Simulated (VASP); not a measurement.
CsEuCl3, 5 atoms in the cell. Symmetry: Pm-3m, No. 221, cubic system. Conventional cell: a = 5.576 Å, b = 5.576 Å, c = 5.576 Å, α = 90.00°, β = 90.00°, γ = 90.00°. Around Eu (site symmetry m-3m) lie 6 Cl at 2.79 Å. Around Cs (site symmetry m-3m) lie 12 Cl at 3.94 Å. Cl (site symmetry 4/mmm) has 2 Eu at 2.79 Å as nearest neighbours. Measurements of this composition are mostly on another form, of space group No. 127.

| Quantity | Value |
| --- | --- |
| Program | VASP 6.6.1 |
| Task | single point |
| Functional | PBE |
| Potentials or basis | VASP PAW PBE potentials, release 64 (Eu, Cs_sv, Cl) |
| Cutoff | 520 eV |
| k mesh | 5 × 5 × 5 |
| Occupations | fermi-dirac, width 0.02 eV |
| Spin | collinear spin, typed start |
| Starting moments | [7.0, 0.0, 0.0, 0.0, 0.0] μB |
| Dipole correction | no |
| Further INCAR settings | ALGO = Fast; EDIFF = 1e-07; NBANDS = 36 |

Potentials or basis: VASP PAW PBE potentials, release 64 (Eu, Cs_sv, Cl).

Launch:

```sh
$ cat potpaw_PBE.64/Eu/POTCAR potpaw_PBE.64/Cs_sv/POTCAR potpaw_PBE.64/Cl/POTCAR > POTCAR
$ mpirun -np 1 vasp_std > vasp.out
```

Hardware: 1 thread of Intel(R) Xeon(R) 6975P-C (Granite Rapids) (shared host).

Q: Estimate the wall time of this run.

A: Wall time 7 min on 1 thread of Intel(R) Xeon(R) 6975P-C (Granite Rapids), on a shared host, peak memory 0.4 GiB. Counts: scf iterations 73, k points 10.
